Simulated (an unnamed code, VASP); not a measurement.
# BaF2 (Frankdicksonite) in two plane-wave programs

Aim: how closely do two programs agree when they are given the same cell, functional and k mesh? The cell comes out of the VASP series on this material, whose earlier steps may have relaxed, scaled or displaced it; both programs get it as it stands.

Main program and level: unnamed code; plane waves, with VASP 6.6.1 beside it; relaxation of cell and atoms at PBEsol with D3(BJ) and relaxation of cell and atoms at HSE06.

## (1) Starting point

The structure is cubic, space group Fm-3m (No. 225). Conventional cell: a = 6.138 Å, b = 6.138 Å, c = 6.138 Å, α = 90.00°, β = 90.00°, γ = 90.00°. Nearest to Ba lie 8 F at 2.66 Å. F has 4 Ba at 2.66 Å nearest. Farther neighbours and most contacts between anions are not listed.

## (2) the unnamed code: relaxation of cell and atoms, PBEsol with D3(BJ)

The unnamed code runs on its default PAW (the set named soft_2) files.

The relaxed volume is the usual yardstick between codes: its relative difference is about their pressure difference at one cell divided by the bulk modulus.

Contents of input.yaml:

```yaml
crystal:
  lattice:
    - [0.0, 3.0688433068, 3.0688433068]
    - [3.0688433068, 0.0, 3.0688433068]
    - [3.0688433068, 3.0688433068, 0.0]
  atoms:
    - { symbol: Ba, position: [0.0, 0.0, 0.0] }
    - { symbol: F, position: [0.75, 0.75, 0.75] }
    - { symbol: F, position: [0.25, 0.25, 0.25] }
hamiltonian:
  xc: pbesol
  pseudopotentials: { kind: paw }
  dispersion: d3bj
kpoints:
  mp_grid: { grid: [6, 6, 6] }
scf:
  occupations: { method: gaussian, width: 0.03 }
relax:
  f_tol: 0.01
  max_steps: 60
  cell: { stress_tol: 0.05 }
output:
  forces: true
  stress: true
  write_density: true
  write_potential: true
  elf: true
  volumetric_format: npy
```

Launch:

```bash
$ dft run input.yaml --threads 4 --pin off --max-ram 9216MiB --backend cpu --events-out ev --progress --plain --runs-dir out
```

Numbers of over 12 decimals in the logs are rounded to 6 here.

Log:

```text
Engine: dft, aarch64-unknown-linux-gnu
Pseudopotentials: kind: paw
Pseudopotential: Ba, paw, valence charge 10, recommended cutoff 420 eV (normal), Ba.paw
Pseudopotential: F, paw, valence charge 7, recommended cutoff 420 eV (normal), F.paw
Functional definition: PBEsol
  exchange = pbesol_x
  correlation = pbesol_c
Crystal: 3 atoms, lattice volume = 57.804 Å³
Basis set: ecut = 420 eV, 1139 PW (Γ), exchange–correlation on 60×60×60 points (8 copies of the dense FFT grid, shifted against one another)
Bands: 16, of which v1, the nominal top of the filled ones, is band 12 counted from 1 (11 counted from 0)
Symmetry: 48 space group operations
Space group: Fm-3m (ITA 225), of the structure as read, at distance tolerance 3.9e-5 Å
k-points: 16 of 216
Non-local potential: Ba, projectors of the file, l = 0: 3, l = 1: 2, l = 2: 2, l = 3: 2
Non-local potential: F, projectors of the file, l = 0: 2, l = 1: 2, l = 2: 1
PAW form: soft (Blöchl's): semilocal exchange-correlation on the pseudo side does not see the compensation charge
PAW frozen core: Ba, regenerated for the run's functional, and the local potential with it (the file was generated under x = pbe(κ = 0.804, μ = 0.219515), c = pbe(β = 0.066725))
PAW frozen core: F, regenerated for the run's functional, and the local potential with it (the file was generated under x = pbe(κ = 0.804, μ = 0.219515), c = pbe(β = 0.066725))
PAW one-centre angular grid: Ba, 194 points (default); XC on 64 Gauss nodes
PAW one-centre angular grid: F, 110 points (default); XC on 64 Gauss nodes
Initial density: superposition of atomic densities (neutral atoms: chi_scale 0, normalization atom), corrected by the library's trained network
Initial wavefunctions: pseudopotential atomic-orbital guess
Functional: x = pbesol(κ = 0.804, μ = 0.123457), c = pbesol(β = 0.046)
SCF iter   1: F=—  HF=-7470.078857 eV  |F-HF|=—  |Δ(HF+E_count)|=         —  Δρ=1.23e-2  dr2=5.61e-2  ethr=1.77e-3  ⟨swp⟩=7.5  Hψ=1778  notcnv=0
preconditioner: auto → none  [insulator: Δε(μ)=6.665 eV  Ē_g=16.670 eV  σ=0.030 eV  W_gap=1.00  n_scr=14 (ndim 8)  ℏωp=23.9 eV  f_vac=0.131  D(μ)=0.00/eV (n_scr^D=0)  ε∞_Penn≈3.1]
SCF iter   2: F=—  HF=-7470.067544 eV  |F-HF|=—  |Δ(HF+E_count)|=   1.13e-2  Δρ=6.95e-3  dr2=1.70e-2  ethr=2.34e-4  ⟨swp⟩=2.8  Hψ=646  notcnv=0
SCF iter   3: F=—  HF=-7470.062673 eV  |F-HF|=—  |Δ(HF+E_count)|=   4.87e-3  Δρ=5.13e-4  dr2=9.57e-5  ethr=7.10e-5  ⟨swp⟩=2.2  Hψ=449  notcnv=0
SCF iter   4: F=—  HF=-7470.062777 eV  |F-HF|=—  |Δ(HF+E_count)|=   1.04e-4  Δρ=2.83e-4  dr2=2.51e-5  ethr=3.99e-7  ⟨swp⟩=2.0  Hψ=451  notcnv=0
SCF iter   5: F=—  HF=-7470.062772 eV  |F-HF|=—  |Δ(HF+E_count)|=   4.86e-6  Δρ=2.92e-5  dr2=2.39e-7  ethr=1.05e-7  ⟨swp⟩=2.0  Hψ=352  notcnv=0
SCF iter   6: F=-7470.062772 eV  HF=-7470.062772 eV  |F-HF|=5.18e-9  |Δ(HF+E_count)|=   2.57e-8  Δρ=6.13e-6  dr2=9.44e-9  ethr=4.17e-10  ⟨swp⟩=7.9  Hψ=1560  notcnv=0
SCF 1 converged in 6 iterations: F = -7470.062772 eV  dr2 = 9.44e-9
  greatest PAW one-centre occupation: 0.955 electrons in one spin orbital (limit 2), on the Ba atom at site 0 (counted from 0), in its partial waves of l = 0
relax step   1: F+E_penalty+E_count = -7470.06277225 eV  Δ(F+E_penalty+E_count) = +0.000e0 eV  max|allowed force component| = 6.939e-18 eV/Å  Δτ_max = 0.0000 Å  P = -1.303 GPa  Ω = 57.804 Å³  (6 SCF iters, dr2 threshold 1.00e-7 eV, accepted)
[...]
relax step   2: F+E_penalty+E_count = -7470.06718005 eV  Δ(F+E_penalty+E_count) = -4.408e-3 eV  max|allowed force component| = 5.281e-17 eV/Å  Δτ_max = 0.0000 Å  P = +1.719 GPa  Ω = 55.386 Å³  energy of the carried Pulay correction = +6.741e-3 eV  (5 SCF iters, dr2 threshold 3.00e-7 eV, rejected (line search))
[...]
relax step   3: F+E_penalty+E_count = -7470.07027545 eV  Δ(F+E_penalty+E_count) = -7.503e-3 eV  max|allowed force component| = 9.329e-17 eV/Å  Δτ_max = 0.0000 Å  P = -0.046 GPa  Ω = 56.735 Å³  energy of the carried Pulay correction = +2.943e-3 eV  (7 SCF iters, accepted)
[...]
relax step   4: F+E_penalty+E_count = -7470.06765188 eV  Δ(F+E_penalty+E_count) = +2.624e-3 eV  max|allowed force component| = 8.404e-17 eV/Å  Δτ_max = 0.0000 Å  P = -0.147 GPa  Ω = 56.735 Å³  stress off target by 1.47e-1 GPa  SCF on the basis re-selected at this cell (its energy is not comparable with the rows above)  (6 SCF iters)
[...]
relax step   5: F+E_penalty+E_count = -7470.06804581 eV  Δ(F+E_penalty+E_count) = -3.939e-4 eV  max|allowed force component| = 3.624e-17 eV/Å  Δτ_max = 0.0000 Å  P = +0.001 GPa  Ω = 56.613 Å³  energy of the carried Pulay correction = +3.381e-4 eV  (4 SCF iters, dr2 threshold 5.39e-8 eV, accepted)
[...]
relax step   6: F+E_penalty+E_count = -7470.06768002 eV  Δ(F+E_penalty+E_count) = +3.658e-4 eV  max|allowed force component| = 4.549e-17 eV/Å  Δτ_max = 0.0000 Å  P = -0.006 GPa  Ω = 56.613 Å³  stress off target by 6.20e-3 GPa  SCF on the basis re-selected at this cell (its energy is not comparable with the rows above)  (5 SCF iters)
basis re-selected at this cell: Δ(F+E_penalty+E_count) = +3.658e-4 eV, ΔP = -0.007 GPa vs the last step (what re-selecting the basis moved, of the pressure what is left beyond the Pulay correction that the steps carried, after the strain that the cell walked since its last selection, with what the two solves' SCF thresholds leave and, on support functions, any second-order correction that the steps lacked; it is no m [...]
SCF converged after 5 iterations
Free energy (F): -7470.067680 eV
Harris-Foulkes:  -7470.067680 eV  (|F-HF|=6.37e-12)
Internal energy: -7470.067680 eV  (E = F + TS)
E sigma→0 (E₀):  -7470.067680 eV
Fermi energy:    6.940285 eV
--- Per-component energies (eV) ---
  E_band       = -92.058690
  E_kinetic    = 583.719251
  E_local      = -1511.563057  (includes V_loc(G=0)·N_el)
  E_nonlocal   = 205.815961
  E_hartree    = 569.817253
  E_xc         = -326.345483
  E_vxc        = -341.262630  (∫ρ·V_xc dr)
  E_paw        = -5527.609054  (= ΣΔE_a)
  E_vpaw       = -168.406841  (= ΣTr[D̂ρ^β])
  E_aug_tail   = 0.004032  (compensation charges beyond the density's cutoff)
  E_ewald      = -1463.689900
  E_disp       = -0.453001  (pairwise vdW)
  E_core_change = 0.236318  (= ΣΔE_core)
  E_smearing   = -0.000000  (= −TS)
  E_closure    = -0.000000  (closes the sum)
  Σ components = -7470.067680   (vs F -7470.067680, Δ=0.00e0)
--- Forces (eV/Å), atoms counted from 1 ---
  atom   1  Ba     0.00000000    -0.00000000    -0.00000000
  atom   2  F      0.00000000     0.00000000     0.00000000
  atom   3  F     -0.00000000    -0.00000000    -0.00000000
  max |Σ_I F_I| component: 1.16e-17 eV/Å
--- Stress (GPa, compression-positive) ---
       -0.006195      -0.000000      -0.000000
       -0.000000      -0.006195      -0.000000
       -0.000000      -0.000000      -0.006195
  P = ⅓ Tr σ = -0.0062 GPa (-0.062 kbar)
--- Band table (eV; the first three rows and the last of 16) ---
  k-point 0: bands = [... 8 lower, 1.8204, 3.3659, 3.3659, 3.3659, 10.4141, 12.8817, 12.8817, 15.3108]
  k-point 1: bands = [... 8 lower, 2.1413, 3.1769, 3.3360, 3.3360, 11.0372, 12.8604, 12.8604, 14.9426]
  k-point 2: bands = [... 8 lower, 2.7639, 2.9061, 3.3087, 3.3087, 12.1348, 12.8721, 12.8721, 14.0785]
  k-point 15: bands = [... 8 lower, 3.0914, 3.0999, 3.1621, 3.2303, 11.0091, 13.1587, 13.7650, 14.3668]
--- Relaxed structure (4 steps of the walk, 3 accepted, 2 SCFs on fresh bases) ---
  F+E_penalty+E_count = -7470.06768002 eV   max|allowed force component| = 4.549e-17 eV/Å   (the final SCF, on the basis selected at the relaxed cell)
  cell:  # Å, volume = 56.6132 Å³
    - [0, 3.047633, 3.047633]
    - [3.047633, 0, 3.047633]
    - [3.047633, 3.047633, 0]
  atoms:
    - { symbol: Ba, position: [0, 0, 0] }
    - { symbol: F, position: [0.75, 0.75, 0.75] }
    - { symbol: F, position: [0.250000, 0.250000, 0.250000] }
```

It took 2.3 s on 4 threads of Arm Neoverse V1, shared host; peak memory 0.33 GiB; 7.3 s of CPU time.

## (3) VASP: relaxation of cell and atoms, PBEsol with D3(BJ)

The same cell, functional, mesh and smearing now go to VASP, with its own data sets and cutoff.

Lines of VASP's logs that name or quote its potential files are left out.

Contents of INCAR:

```
SYSTEM = BaF2
PREC = Accurate
ENCUT = 520
EDIFF = 1E-06
NELM = 100
ISMEAR = 0
SIGMA = 0.03
LREAL = .FALSE.
ALGO = Normal
GGA = PS
IVDW = 12
NBANDS = 18
LORBIT = 11
LWAVE = .FALSE.
LCHARG = .FALSE.
KPAR = 4
IBRION = 2
NSW = 50
ISIF = 3
EDIFFG = -0.006
```

Contents of POSCAR:

```
BaF2
1.0
    0.0000000000      3.0688433068      3.0688433068
    3.0688433068      0.0000000000      3.0688433068
    3.0688433068      3.0688433068      0.0000000000
Ba F
1 2
Direct
    0.0000000000      0.0000000000      0.0000000000
    0.7500000000      0.7500000000      0.7500000000
    0.2500000000      0.2500000000      0.2500000000
```

Contents of KPOINTS:

```
Automatic mesh
0
Gamma
6 6 6
0 0 0
```

The projector-augmented-wave data sets are Ba_sv and F (PBE family, release 64).

Launch:

```bash
$ mpirun -np 4 vasp_std
```

Log:

```text
[banner, memory and clock lines left out]
running    4 mpi-ranks, on    1 nodes
 distrk:  each k-point on    1 cores,    4 groups
 distr:  one band on    1 cores,    1 groups

 POSCAR found type information on POSCAR BaF
 POSCAR found :  2 types and       3 ions
|                                                                             |
|               ----> ADVICE to this user running VASP <----                  |
|                                                                             |
|     You enforced a specific xc type in the INCAR file but a different       |
|     [... a line on the potential file left out ...]
|     I HOPE YOU KNOW WHAT YOU ARE DOING!                                     |
|                                                                             |

 LDA part: xc-table for (Slater+PW92), standard interpolation
 POSCAR, INCAR and KPOINTS ok, starting setup
 FFT: planning ... GRIDC
 FFT: planning ... GRID_SOFT
 FFT: planning ... GRID
 WAVECAR not read
 entering main loop
       N       E                     dE             d eps       ncg     rms          rms(c)
DAV:   1     0.150148614925E+03    0.15015E+03   -0.13166E+04   576   0.125E+03
DAV:   2    -0.114250878253E+02   -0.16157E+03   -0.15408E+03   714   0.270E+02
DAV:   3    -0.190132153548E+02   -0.75881E+01   -0.75611E+01   712   0.611E+01
DAV:   4    -0.191377100613E+02   -0.12449E+00   -0.12442E+00   738   0.736E+00
DAV:   5    -0.191417166914E+02   -0.40066E-02   -0.40063E-02   704   0.997E-01    0.813E+00
DAV:   6    -0.176422198994E+02    0.14995E+01   -0.66599E+00   598   0.204E+01    0.449E+00
DAV:   7    -0.176209534684E+02    0.21266E-01   -0.26844E-01   630   0.406E+00    0.228E+00
DAV:   8    -0.176257769913E+02   -0.48235E-02   -0.49846E-02   682   0.237E+00    0.287E-01
DAV:   9    -0.176323980133E+02   -0.66210E-02   -0.11286E-02   638   0.713E-01    0.137E-01
DAV:  10    -0.176355951014E+02   -0.31971E-02   -0.46572E-03   602   0.398E-01    0.412E-02
DAV:  11    -0.176355900838E+02    0.50176E-05   -0.18783E-04   730   0.105E-01    0.217E-02
DAV:  12    -0.176356217406E+02   -0.31657E-04   -0.84396E-05   602   0.580E-02    0.358E-03
DAV:  13    -0.176356218463E+02   -0.10568E-06   -0.80682E-07   618   0.687E-03
   1 F= -.18078638E+02 E0= -.18078638E+02  d E =-.180786E+02
 curvature:   0.00 expect dE= 0.000E+00 dE for cont linesearch  0.000E+00
 trial: gam= 0.00000 g(F)=  0.628E-49 g(S)=  0.432E-05 ort = 0.000E+00 (trialstep = 0.100E+01)
 search vector abs. value=  0.432E-05
 reached required accuracy - stopping structural energy minimisation
```

OUTCAR, selected parts (step 3):

```text
ion  position               nearest neighbor table
   1  0.000  0.000  0.000-   2 2.66   2 2.66   2 2.66   2 2.66   3 2.66   3 2.66   3 2.66   3 2.66

  LATTYP: Found a face centered cubic cell.
 ALAT       =     6.1376866136

 Subroutine GETGRP returns: Found 48 space group operations
 (whereof 48 operations were pure point group operations)

The static configuration has the point symmetry O_h .

 Found     16 irreducible k-points:

   k-points           NKPTS =     16   k-points in BZ     NKDIM =     16   number of bands    NBANDS=     18

   dimension x,y,z NGX =    32 NGY =   32 NGZ =   32
   dimension x,y,z NGXF=    64 NGYF=   64 NGZF=   64

   ENCUT  =  520.0 eV  38.22 Ry    6.18 a.u.   8.07  8.07  8.07*2*pi/ulx,y,z

   NELECT =      24.0000    total number of electrons

 k-points in reciprocal lattice and weights: Automatic mesh
   0.00000000  0.00000000  0.00000000       0.005
   0.16666667  0.00000000  0.00000000       0.037
   0.33333333  0.00000000  0.00000000       0.037
   0.50000000  0.00000000  0.00000000       0.019
   0.16666667  0.16666667  0.00000000       0.028
   0.33333333  0.16666667  0.00000000       0.111
   0.50000000  0.16666667  0.00000000       0.111
  -0.33333333  0.16666667  0.00000000       0.111
  -0.16666667  0.16666667  0.00000000       0.056
[...]
-0.33333333  0.33333333  0.16666667       0.111
  -0.33333333  0.50000000  0.16666667       0.056

 average (electrostatic) potential at core
       1 -36.6775       2 -77.3859       3 -77.3859

 E-fermi :  -1.9313

 k-point     1 :       0.0000    0.0000    0.0000
  band No.  band energies     occupation
    ...
      8      -3.6908      2.00000
      9      -3.6908      2.00000
     10      -2.1597      2.00000
     11      -2.1597      2.00000
     12      -2.1597      2.00000
     13       4.6876      0.00000
     14       7.1495      0.00000
     15       7.1495      0.00000
     16       9.5054      0.00000
     17       9.5054      0.00000
    ...

 k-point     2 :       0.1667    0.0000    0.0000
  band No.  band energies     occupation
    ...
      8      -3.5686      2.00000
      9      -3.3797      2.00000
     10      -2.3540      2.00000
     11      -2.1955      2.00000
     12      -2.1955      2.00000
     13       5.3045      0.00000
     14       7.1413      0.00000
     15       7.1413      0.00000
     16       9.1762      0.00000
     17       9.5277      0.00000
    ...

 k-point     3 :       0.3333    0.0000    0.0000
  band No.  band energies     occupation
    ...
      8      -3.3496      2.00000
      9      -2.7668      2.00000
     10      -2.6429      2.00000
     11      -2.2357      2.00000
     12      -2.2356      2.00000
     13       6.4304      0.00000
     14       7.1527      0.00000
     15       7.1527      0.00000
     16       8.4820      0.00000
     17       9.6147      0.00000
    ...

 Edisp (eV)   -0.44302

  Total      -0.00947    -0.00947    -0.00947     0.00000     0.00000     0.00000
  in kB      -0.26240    -0.26240    -0.26240     0.00000     0.00000     0.00000
  external pressure =       -0.26 kB  Pullay stress =        0.00 kB

  energy-cutoff  :      520.00
  volume of cell :       57.80
      direct lattice vectors                 reciprocal lattice vectors
     0.000000000  3.068843307  3.068843307    -0.162927836  0.162927836  0.162927836
     3.068843307  0.000000000  3.068843307     0.162927836 -0.162927836  0.162927836
     3.068843307  3.068843307  0.000000000     0.162927836  0.162927836 -0.162927836

 POSITION                                       TOTAL-FORCE (eV/Angst)
 -----------------------------------------------------------------------------------
      0.00000      0.00000      0.00000         0.000000     -0.000000      0.000000
      4.60326      4.60326      4.60326         0.000000      0.000000     -0.000000
      1.53442      1.53442      1.53442        -0.000000     -0.000000      0.000000
 -----------------------------------------------------------------------------------
    total drift:                               -0.000000     -0.000000      0.000000

  FREE ENERGIE OF THE ION-ELECTRON SYSTEM (eV)
  ---------------------------------------------------
  free  energy   TOTEN  =       -18.0786382987 eV

  energy  without entropy=      -18.0786382987  energy(sigma->0) =      -18.07863830

 reached required accuracy - stopping structural energy minimisation

 total charge
# of ion       s       p       d       tot
------------------------------------------
    1        1.996   5.639   0.253   7.888
    2        1.733   4.351   0.000   6.084
    3        1.733   4.351   0.000   6.084
--------------------------------------------------
tot          5.462  14.341   0.253  20.056

[... 3 further parts left out ...]
```

## (4) Comparison

Known differences besides the PAW data sets themselves: both relaxations stop at a tolerance, which leaves soft axes loose, and VASP keeps its plane-wave basis; the cutoff is 420 eV in the unnamed code and 520 eV in VASP; the unnamed code makes its cores anew for this functional, VASP keeps those of its PBE data sets; VASP leaves aspherical gradient terms in its spheres out (LASPH is not set), the unnamed code keeps them; the unnamed code adds a Pulay correction to the stress that steers its cell, VASP none. Total energies have different zeros and are not compared.

Both answers:

| quantity | unnamed code | VASP | difference |
| --- | --- | --- | --- |
| volume (Å³) | 56.61 | 57.80 | -2.06 % |
| edge a after relaxation, in the typed setting (Å) | 4.310 | 4.340 | -0.69 % |

The walks stopped with -0.01 GPa left in the unnamed code and -0.03 GPa in VASP; each walk ends within a tolerance, so the volume difference is uncertain by about these residues over the bulk modulus, most in soft cells.

A further unnamed-code single point at VASP's end cell gives -1.30 GPa where VASP has -0.03 GPa.

(Continued in part 2 of 2.)

[Lines on the potential files, build, host, timing and source positions are cut from VASP's logs without a mark.]

[Logs are printed without paths, hosts, clocks, repeated set-up lines and the standing remarks that a program may print on its own settings, such as how far it seeks lower states.]

[Hosts, paths, dates, database ids (printed as entryN), source tags and the programs' standing remarks are cut or masked in the printed files.]
